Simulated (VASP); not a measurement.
InP (zinc blende): the cohesive energy from VASP (plane waves, PAW) at several levels of theory. Atoms are spin-polarised in a large box without symmetry, with the spin fixed by Hund's rule, and may not be in the lowest state of each functional; no zero-point energy is added.

```json
[
 {"level": "LDA", "cohesive energy (eV/atom)": "4.02", "error against measurement": "+15.8 %"},
 {"level": "PBE", "cohesive energy (eV/atom)": "3.14", "error against measurement": "-9.7 %"},
 {"level": "PBEsol", "cohesive energy (eV/atom)": "3.52", "error against measurement": "+1.4 %"},
 {"level": "RPBE", "cohesive energy (eV/atom)": "2.77", "error against measurement": "-20.1 %"},
 {"level": "AM05", "cohesive energy (eV/atom)": "3.30", "error against measurement": "-4.9 %"},
 {"level": "revTPSS", "cohesive energy (eV/atom)": "3.19", "error against measurement": "-8.1 %"},
 {"level": "r2SCAN", "cohesive energy (eV/atom)": "3.27", "error against measurement": "-5.8 %"},
 {"level": "HSE06", "cohesive energy (eV/atom)": "3.15", "error against measurement": "-9.2 %"}
]
```

Measured: 3.47 eV/atom at 0 K (as given by Daniel Mejia-Rodriguez et al., Physical Review B (2018), arXiv:1807.09216; static lattice: zero-point vibration energy added).

The cell of the LDA run:

```yaml
crystal:
  lattice:
    - [0.00000, 2.91442, 2.91442]
    - [2.91442, 0.00000, 2.91442]
    - [2.91442, 2.91442, 0.00000]
  atoms:
    - { symbol: In, position: [0.00000, 0.00000, 0.00000] }
    - { symbol: P, position: [0.25000, 0.25000, 0.25000] }
```

Only levels that ran to the end are used. Left out are those held back, those with too coarse a band path, GW runs whose mesh misses a band edge, hybrids' fits of cells that aren't cubic and levels without matching references; a question may draw on a part of the rest.
